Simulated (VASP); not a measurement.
# MgTi: equation of state with PBE

MgTi:

```
Ti Mg
1.0
     2.89434    0.00000    0.00000
    -1.44717    2.50657    0.00000
     0.00000    0.00000    5.25892
Ti Mg
1 1
Direct
  0.66667 0.33333 0.50000
  0.00000 0.00000 0.00000
```

The cell comes from a database or a generator and needn't be the stable form of this composition.

```json
{
 "Program": "VASP 6.6.1",
 "Task": "equation of state",
 "Functional": "PBE",
 "Potentials or basis": "VASP PAW PBE potentials, release 64 (Ti_sv, Mg)",
 "Cutoff": "520 eV",
 "k mesh": "11 × 11 × 5",
 "Occupations": "fermi-dirac, width 0.05 eV",
 "Spin": "no spin polarisation",
 "Further INCAR settings": "ALGO = Normal; EDIFF = 1e-07; NBANDS = 14"
}
```

- Equilibrium volume: 19.16 Å³/atom
- Bulk modulus at fixed shape and positions: 67 GPa
- Pressure derivative of the bulk modulus: 3.8

Energy against volume, from the lowest point:
| volume (Å³/atom) | energy (meV/atom) |
| --- | --- |
| 17.932 | 18.31 |
| 18.313 | 8.38 |
| 18.695 | 2.40 |
| 19.076 | 0.00 |
| 19.458 | 0.86 |
| 19.839 | 4.69 |
| 20.221 | 11.22 |

All runs of the series together: 6.1 min on 1 thread of AMD EPYC 7571, with other jobs on the host.

Caveat: the cell was scaled at fixed shape and fractional positions, which overstates the stiffness of a crystal with free parameters, most of all of layers and chains.
